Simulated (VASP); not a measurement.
## Ca2Ge: single point with PBEsol

Ca2Ge:

```
CELL_PARAMETERS angstrom
0.00000 3.55766 3.55766
3.55766 0.00000 3.55766
3.55766 3.55766 0.00000
ATOMIC_POSITIONS crystal
Ca 0.75000 0.75000 0.75000
Ca 0.25000 0.25000 0.25000
Ge 0.00000 0.00000 0.00000
```

```yaml
Program: VASP 6.6.1
Task: single point
Functional: PBEsol
Potentials_or_basis: VASP PAW PBE potentials, release 64 (Ca_sv, Ge_d)
Cutoff: 520 eV
k_mesh: 7 × 7 × 7
Occupations: fermi-dirac, width 0.01 eV
Spin: no spin polarisation
Dipole_correction: no
Further_INCAR_settings: ALGO = Normal; EDIFF = 1e-07; NBANDS = 24
```

```json
{
  "Pressure": "0.0 GPa",
  "Band gap on the k mesh": "0.62 eV (least direct gap 0.64 eV)"
}
```

Levels at points of the mesh, in eV from the valence-band top:
```csv
k point,band 13,band 14,band 15,band 16,band 17,band 18,band 19,band 20,band 21,band 22
"(0.00, 0.00, 0.00)",-21.41,-7.34,-0.42,-0.42,-0.42,1.32,1.90,1.90,5.15,5.15
```

Wall time 99 s on 1 thread of Intel Xeon 8259CL (shared host), peak memory 0.25 GiB.

Caveat: the PAW data sets were made with another functional, which shifts forces and pressure a little; an odd mesh through Γ misses points on the zone boundary, where band edges can lie.
